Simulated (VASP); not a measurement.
# Ta2O5 (C2) in VASP: a series of runs, part 2 of 2

VASP 6.6.1. The steps go on from the part before.

## (3) Single point, PBEsol (strain +0.0175 x Voigt [1, -1, 0, 0, 0, 0])

INCAR

```
SYSTEM = Ta2O5
  PREC = Accurate
  ENCUT = 600
  EDIFF = 1E-6
  ISMEAR = 0
  SIGMA = 0.05
  LREAL = .False.
  LASPH = .True.
  NELM = 120
  ALGO = Normal
  ISIF = 2
  LWAVE = .False.
  LCHARG = .False.
  GGA = PS
  NBANDS = 37
  GGA_COMPAT = .False.
```

KPOINTS

```
Automatic mesh
0
Gamma
  8 8 6
  0 0 0
```

POSCAR

```
Ta2O5
1.0
    3.0139843241     -2.4936249479      0.0166874682
    3.0139843241      2.4936249479      0.0166874682
   -2.7256918158      0.0000000000      5.0872750641
Ta O
2 5
Direct
    0.2312115468      0.1509661098      0.2922341406
    0.8490338902      0.7687884532      0.7077658594
    0.6331897694      0.2241584648      0.6514832749
    0.2412721201      0.1119475761      0.9563142977
    0.2723977143      0.7276022857      0.5000000000
    0.8880524239      0.7587278799      0.0436857023
    0.7758415352      0.3668102306      0.3485167251
```

Potentials or basis: VASP PAW PBE potentials, release 64 (Ta_sv_GW, O).

The run is started by

```bash
$ cat potpaw_PBE.64/Ta_sv_GW/POTCAR potpaw_PBE.64/O/POTCAR > POTCAR
$ mpirun -np 1 vasp_std > vasp.out
```

OUTCAR:

```text
SYSTEM = Ta2O5
   PREC = Accurate
   ENCUT = 600
   EDIFF = 1E-6
   ISMEAR = 0
   LREAL = .False.
   LASPH = .True.
   NELM = 120
   ISIF = 2
   GGA = PS

 ion  position               nearest neighbor table
   1  0.231  0.151  0.292-   4 1.90   7 1.91   6 2.00   3 2.06   5 2.14   7 2.31   5 2.32   2 3.07
                             2 3.30   2 3.30
   2  0.849  0.769  0.708-   6 1.90   3 1.91   4 2.00   7 2.06   5 2.14   3 2.31   5 2.32   1 3.07
                             1 3.30   1 3.30
   3  0.633  0.224  0.651-   2 1.91   1 2.06   2 2.31
   4  0.241  0.112  0.956-   1 1.90   2 2.00
   5  0.272  0.728  0.500-   2 2.14   1 2.14   2 2.32   1 2.32
   6  0.888  0.759  0.044-   2 1.90   1 2.00
   7  0.776  0.367  0.349-   1 1.91   2 2.06   1 2.31

  LATTYP: Found a base centered monoclinic cell.
 ALAT       =     6.0280610407
 B/A-ratio  =     0.8273389838
 C/A-ratio  =     0.9574324282
 COS(beta)  =    -0.4673831805

  Lattice vectors:

 A1 = (   3.0139843241,  -2.4936249479,   0.0166874682)
 A2 = (   3.0139843241,   2.4936249479,   0.0166874682)
 A3 = (  -2.7256918158,   0.0000000000,   5.0872750641)

Analysis of symmetry for initial positions (statically):
=====================================================================
 Subroutine PRICEL returns:
 Original cell was already a primitive cell.

 Routine SETGRP: Setting up the symmetry group for a
 base centered monoclinic supercell.

 Subroutine GETGRP returns: Found  2 space group operations
 (whereof  2 operations were pure point group operations)
 out of a pool of  4 trial point group operations.

The static configuration has the point symmetry C_2 .

Analysis of symmetry for dynamics (positions and initial velocities):
=====================================================================
 Subroutine PRICEL returns:
 Original cell was already a primitive cell.

 Routine SETGRP: Setting up the symmetry group for a
 base centered monoclinic supercell.
[... 138 lines left out ...]
  Thomas-Fermi vector in A             =   2.588970
   LORBIT       =      0    0 simple, 1 ext, 2 COOP (PROOUT), +10 PAW based schemes
   GGA     = PS    functional components
   LHFCALC =     F    Hartree Fock is set to
   AEXX    =    0.0000 exact exchange contribution
   IVDW    =     0    specifies the selected vdW correction
   LEPSILON=     F    determine dielectric tensor
   LRPA    =     F    only Hartree local field effects (RPA)
 non-spin polarized calculation
 Gauss-broadening in eV      SIGMA  =   0.05
  energy-cutoff  :      600.00
  volume of cell :       76.70
 maximum number of plane-waves:      2575
   NGX = 15   NGY = 15   NGZ = 23

 number of electron      56.0000009 magnetization

 Free energy of the ion-electron system (eV)
  ---------------------------------------------------
  ext. energy  EPLUGINS =         0.00000000
  ---------------------------------------------------
  free energy    TOTEN  =       -73.75665390 eV

  energy without entropy =      -73.75665390  energy(sigma->0) =      -73.75665390

 E-fermi :   6.0137     XC(G=0): -12.0024

 val. band max:        5.7437651589   @ k =   0.5000   0.5000   0.5000
 cond. band min:       7.9963433498   @ k =   0.5000  -0.0000  -0.0000
 fundamental gap:      2.2525781910
 Fermi energy:         6.0137063889

 k-point     1 :       0.0000    0.0000    0.0000
  band No.  band energies     occupation
      1     -62.4295      2.00000
      2     -62.4039      2.00000
      3     -29.2080      2.00000
      4     -29.0693      2.00000
      5     -28.9153      2.00000
      6     -28.8554      2.00000
[... 949 lines left out ...]
     36      12.3840      0.00000
     37      12.9773      0.00000

 [... further k-points ...]

------------------------ aborting loop because EDIFF is reached ----------------------------------------

  FORCE on cell =-STRESS in cart. coord.  units (eV):
  Direction    XX          YY          ZZ          XY          YZ          ZX
  --------------------------------------------------------------------------------------
  -------------------------------------------------------------------------------------
  Total       -2.6411617      2.3993924     -0.2916606      0.0000000      0.0000000     -0.1690844
  in kB      -55.1736634     50.1231202     -6.0927679      0.0000000      0.0000000     -3.5321598
  external PRESSURE =      -3.7144370 kB  Pullay stress =       0.0000000 kB

 VOLUME and BASIS-vectors are now :
 -----------------------------------------------------------------------------
  energy-cutoff  :      600.00
  volume of cell :       76.70
      direct lattice vectors                 reciprocal lattice vectors
     3.013984324 -2.493624948  0.016687468     0.165402701 -0.200511308  0.088620486
     3.013984324  2.493624948  0.016687468     0.165402701  0.200511308  0.088620486
    -2.725691816  0.000000000  5.087275064    -0.001085120  0.000000000  0.195987495

 POSITION                                       TOTAL-FORCE (eV/Angst)
 -----------------------------------------------------------------------------------
      0.35534     -0.20010      1.49305         0.029583     -0.272825     -0.317265
      2.94694     -0.20010      3.62760        -0.029583     -0.272825      0.317265
      0.80829     -1.01997      3.32858        -0.073717      0.189386     -0.190189
     -1.54202     -0.32249      4.87093        -0.490400     -0.043100      0.089746
      1.65114      1.13511      2.56033        -0.000000      0.253079     -0.000000
      4.84430     -0.32249      0.24972         0.490400     -0.043100     -0.089746
      2.49399     -1.01997      1.79207         0.073717      0.189386      0.190189
 -----------------------------------------------------------------------------------
    total drift:                                0.000000      0.000485     -0.000000

  FREE ENERGIE OF THE ION-ELECTRON SYSTEM (eV)
  ---------------------------------------------------
  free  energy   TOTEN  =       -73.7566538991 eV

  energy  without entropy=      -73.7566538991  energy(sigma->0) =      -73.75665390
```

stdout:

```text
POSCAR found type information on POSCAR TaO
 POSCAR found :  2 types and       7 ions
 scaLAPACK will be used
 -----------------------------------------------------------------------------
|                                                                             |
|                                                                             |
|     You enforced a specific xc type in the INCAR file but a different       |
|     I HOPE YOU KNOW WHAT YOU ARE DOING!                                     |
|                                                                             |
 -----------------------------------------------------------------------------

 LDA part: xc-table for (Slater+PW92), standard interpolation
 POSCAR, INCAR and KPOINTS ok, starting setup
 FFT: planning ... GRIDC
 FFT: planning ... GRID_SOFT
 FFT: planning ... GRID
 WAVECAR not read
 entering main loop
```

Wall time 5.5 min (1 thread of Intel Xeon Platinum 8488C (Sapphire Rapids), shared host); peak memory 0.45 GiB.

What came out:

```
Free energy            : -73.7567 eV
Pressure               : -0.4 GPa
Largest force          : 0.500 eV/Å
Band gap on the k mesh : 2.25 eV (least direct gap 2.70 eV)
```

Forces on the atoms (eV/Å):
```
Ta   0.030 -0.273 -0.317
Ta  -0.030 -0.273  0.317
O   -0.074  0.189 -0.190
O   -0.490 -0.043  0.090
O    0.000  0.253  0.000
O    0.490 -0.043 -0.090
O    0.074  0.189  0.190
```

Stress tensor (GPa, compression positive):
```
-5.52  0.00 -0.35
 0.00  5.01  0.00
-0.35  0.00 -0.61
```

Levels at points of the mesh, in eV from the valence-band top:
```
           k point  band 24  band 25  band 26  band 27  band 28  band 29  band 30  band 31  band 32  band 33
(0.00, 0.00, 0.00)    -2.07    -1.93    -1.42    -1.14    -0.21     3.44     3.78     3.98     4.32     5.07
(0.50, 0.00, 0.00)    -2.07    -1.67    -1.09    -0.89    -0.64     2.25     3.76     4.07     4.54     5.31
(0.50, 0.50, 0.00)    -2.05    -1.48    -1.19    -0.42    -0.12     2.86     2.93     3.79     4.70     5.09
(0.00, 0.00, 0.50)    -2.18    -1.86    -1.33    -0.84    -0.83     3.87     4.00     4.12     4.70     5.29
(0.50, 0.00, 0.50)    -1.92    -1.70    -1.31    -1.23    -0.67     3.19     3.56     4.12     4.67     5.02
(0.50, 0.50, 0.50)    -1.90    -1.85    -1.03    -0.82     0.00     2.70     3.28     3.58     4.41     4.99
```

Caveat: the cell differs from its parent crystal (strain +0.0175 x Voigt [1, -1, 0, 0, 0, 0]); the PAW data sets were made with another functional, which shifts forces and pressure a little; spin-orbit coupling is left out, which moves the levels of the heavy elements. A k mesh can miss the band edges.

## (4) Single point, PBEsol (strain -0.0150 x Voigt [1, -1, 0, 0, 0, 0])

INCAR

```
PREC     = Accurate       # precision mode
ENCUT    = 600            # plane-wave cutoff, eV
EDIFF    = 1E-6           # SCF threshold, eV
ISMEAR   = 0              # smearing method
SIGMA    = 0.05           # smearing width, eV
LREAL    = F              # projectors in reciprocal space
LASPH    = T              # aspherical terms in the spheres
NELM     = 120            # most SCF steps
ALGO     = Normal         # electronic algorithm
ISIF     = 2              # what is computed and relaxed
LWAVE    = F              # write WAVECAR
LCHARG   = F              # write CHGCAR
GGA      = PS             # functional
NBANDS   = 37             # bands
GGA_COMPAT= F
```

KPOINTS

```
Automatic mesh
0
Gamma
  8 8 6
```

Edit POSCAR of step 3 so:

```diff
@@ -2,5 +2,5 @@
 1.0
-    3.0139843241     -2.4936249479      0.0166874682
-    3.0139843241      2.4936249479      0.0166874682
-   -2.7256918158      0.0000000000      5.0872750641
+    2.9177145546     -2.5761112693      0.0166874682
+    2.9177145546      2.5761112693      0.0166874682
+   -2.6386304065      0.0000000000      5.0872750641
 Ta O
```

Potentials or basis: VASP PAW PBE potentials, release 64 (Ta_sv_GW, O).

The run is started by

```bash
$ cat potpaw_PBE.64/Ta_sv_GW/POTCAR potpaw_PBE.64/O/POTCAR > POTCAR
$ mpirun -np 1 vasp_std > vasp.out
```

OUTCAR:

```text
PREC = Accurate
   ENCUT = 600
   EDIFF = 1E-6
   ISMEAR = 0
   LREAL = F
   LASPH = T
   NELM = 120
   ISIF = 2
   GGA = PS

 ion  position               nearest neighbor table
   1  0.231  0.151  0.292-   4 1.89   7 1.95   6 1.97   3 2.07   5 2.15   7 2.26   5 2.30   2 3.06
                             2 3.29
   2  0.849  0.769  0.708-   6 1.89   3 1.95   4 1.97   7 2.07   5 2.15   3 2.26   5 2.30   1 3.06
                             1 3.29
   3  0.633  0.224  0.651-   2 1.95   1 2.07   2 2.26
   4  0.241  0.112  0.956-   1 1.89   2 1.97
   5  0.272  0.728  0.500-   2 2.15   1 2.15   2 2.30   1 2.30
   6  0.888  0.759  0.044-   2 1.89   1 1.97
   7  0.776  0.367  0.349-   1 1.95   2 2.07   1 2.26

  LATTYP: Found a base centered monoclinic cell.
 ALAT       =     5.8355245501
 B/A-ratio  =     0.8829064970
 C/A-ratio  =     0.9820639688
 COS(beta)  =    -0.4553404696

  Lattice vectors:

 A1 = (   2.9177145546,  -2.5761112693,   0.0166874682)
 A2 = (   2.9177145546,   2.5761112693,   0.0166874682)
 A3 = (  -2.6386304065,   0.0000000000,   5.0872750641)

Analysis of symmetry for initial positions (statically):
=====================================================================
[... 190 lines left out ...]
  band No.  band energies     occupation
      1     -62.4159      2.00000
      2     -62.3904      2.00000
      3     -29.2387      2.00000
      4     -29.0056      2.00000
      5     -28.8816      2.00000
      6     -28.8621      2.00000
[... 949 lines left out ...]
     36      12.3007      0.00000
     37      13.0007      0.00000

 [... further k-points ...]

------------------------ aborting loop because EDIFF is reached ----------------------------------------

  FORCE on cell =-STRESS in cart. coord.  units (eV):
  Direction    XX          YY          ZZ          XY          YZ          ZX
  --------------------------------------------------------------------------------------
  -------------------------------------------------------------------------------------
  Total        2.5301659     -1.9444360      1.0318030      0.0000000      0.0000000      0.2011549
  in kB       52.8506729    -40.6158150     21.5525327      0.0000000      0.0000000      4.2017691
  external PRESSURE =      11.2624635 kB  Pullay stress =       0.0000000 kB

 VOLUME and BASIS-vectors are now :
 -----------------------------------------------------------------------------
  energy-cutoff  :      600.00
  volume of cell :       76.70
      direct lattice vectors                 reciprocal lattice vectors
     2.917714555 -2.576111269  0.016687468     0.170860151 -0.194090995  0.088620486
     2.917714555  2.576111269  0.016687468     0.170860151  0.194090995  0.088620486
    -2.638630406  0.000000000  5.087275064    -0.001120924  0.000000000  0.195987495

 POSITION                                       TOTAL-FORCE (eV/Angst)
 -----------------------------------------------------------------------------------
      0.34399     -0.20672      1.49305         0.031740      0.145035      0.439004
      2.85281     -0.20672      3.62760        -0.031740      0.145035     -0.439004
      0.78247     -1.05371      3.32858         0.132492     -0.065830      0.184242
     -1.49277     -0.33315      4.87093         0.579180      0.020834     -0.168014
      1.59840      1.17266      2.56033         0.000000     -0.200078      0.000000
      4.68956     -0.33315      0.24972        -0.579180      0.020834      0.168014
      2.41432     -1.05371      1.79207        -0.132492     -0.065830     -0.184242
 -----------------------------------------------------------------------------------
    total drift:                                0.000000     -0.001148     -0.000000

  FREE ENERGIE OF THE ION-ELECTRON SYSTEM (eV)
  ---------------------------------------------------
  free  energy   TOTEN  =       -73.7669502191 eV

  energy  without entropy=      -73.7669502191  energy(sigma->0) =      -73.76695022
```

stdout:

```text
POSCAR found type information on POSCAR TaO
 POSCAR found :  2 types and       7 ions
 scaLAPACK will be used
 -----------------------------------------------------------------------------
|                                                                             |
|                                                                             |
|     You enforced a specific xc type in the INCAR file but a different       |
|     I HOPE YOU KNOW WHAT YOU ARE DOING!                                     |
|                                                                             |
 -----------------------------------------------------------------------------

 LDA part: xc-table for (Slater+PW92), standard interpolation
 POSCAR, INCAR and KPOINTS ok, starting setup
 FFT: planning ... GRIDC
 FFT: planning ... GRID_SOFT
 FFT: planning ... GRID
 WAVECAR not read
 entering main loop
```

Run time: 9 min. Hardware: 1 thread of Intel Xeon Platinum 8259CL at 2.50GHz (Skylake/Cascade Lake), shared host; peak memory 0.45 GiB.

What came out:

```
Free energy            : -73.7670 eV
Pressure               : 1.1 GPa
Largest force          : 0.603 eV/Å
Band gap on the k mesh : 2.31 eV (least direct gap 2.82 eV)
```

Forces on the atoms (eV/Å):
```
Ta   0.032  0.145  0.439
Ta  -0.032  0.145 -0.439
O    0.132 -0.066  0.184
O    0.579  0.021 -0.168
O    0.000 -0.200  0.000
O   -0.579  0.021  0.168
O   -0.132 -0.066 -0.184
```

Stress tensor (GPa, compression positive):
```
 5.29  0.00  0.42
 0.00 -4.06  0.00
 0.42  0.00  2.16
```

Caveat: the cell differs from its parent crystal (strain -0.0150 x Voigt [1, -1, 0, 0, 0, 0]); the PAW data sets were made with another functional, which shifts forces and pressure a little; spin-orbit coupling is left out, which moves the levels of the heavy elements.

## (5) Overview

```csv
cell,gap on the mesh (eV),pressure (GPa),largest force (eV/Å)
"a = 3.895, b = 3.895, c = 5.737 Å, angles 110.1, 110.1, 82.3°, 7 atoms",2.34,0.8,0.43
"a = 3.912, b = 3.912, c = 5.771 Å, angles 111.1, 111.1, 79.2°, 7 atoms",2.25,-0.4,0.50
"a = 3.892, b = 3.892, c = 5.731 Å, angles 110.0, 110.0, 82.9°, 7 atoms",2.31,1.1,0.60
```

Alike in all rows: task single point; level PBEsol; potentials or basis VASP PAW PBE potentials, release 64 (Ta_sv_GW, O); no spin polarisation; k mesh 8 × 8 × 6; cutoff (eV) 600; smearing gaussian 0.05 eV.

Caveats: the PAW data sets were made with another functional, which shifts forces and pressure a little; spin-orbit coupling is left out, which moves the levels of the heavy elements.

Total energies depend on the potentials used, so only differences within one code and one set of settings carry meaning.
